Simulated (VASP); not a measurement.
A run of VASP 6.6.1:

File INCAR:

```
ALGO = Fast ; DIPOL = 0.5 0.5 0.500
EDIFF = 1E-6 ; ENCUT = 520
GGA = CA ; IDIPOL = 3
ISIF = 2 ; ISMEAR = -1
LASPH = T ; LCHARG = T
LDIPOL = T ; LELF = T
LREAL = F ; LVACPOTAV = T
LVHAR = T ; LWAVE = F
NELM = 60 ; PREC = Accurate
SIGMA = 0.05
```

Contents of KPOINTS:

```
k-points
0
Gamma
  7 7 1
```

File POSCAR:

```
CaIn2N2
1.0
    3.4171919854      0.0000000000      0.0000000000
   -1.7085959927      2.9638395570      0.0000000000
    0.0000000000      0.0000000000     28.0596913915
In N Ca
4 4 2
Direct
    0.1540187755      0.3080375509      0.2672873303
    0.8216299670      0.6432599340      0.4540694224
    0.4792350229      0.9584700459      0.5459305776
    0.1468462145      0.2936924289      0.7327126697
    0.8210608972      0.6421217944      0.3062566333
    0.1545878452      0.3091756904      0.4151001193
    0.1462771447      0.2925542894      0.5848998807
    0.4798040927      0.9596081854      0.6937433667
    0.4878243712      0.9756487424      0.3606783763
    0.8130406187      0.6260812374      0.6393216237
```

Potentials or basis: VASP PAW LDA potentials, release 64 (In_d, N, Ca_sv).

The run is started by

```console
$ cat potpaw_LDA.64/In_d/POTCAR potpaw_LDA.64/N/POTCAR potpaw_LDA.64/Ca_sv/POTCAR > POTCAR
$ mpirun -np 1 vasp_std > vasp.out
```

Hardware: 1 thread of Intel(R) Xeon(R) 6975P-C (Granite Rapids) (shared host).

Q: Estimate the wall time of this run.

A: It took 13 min on 1 thread of Intel(R) Xeon(R) 6975P-C (Granite Rapids), on a shared host, peak memory 0.45 GiB. Counts: scf iterations 36, k points 16.
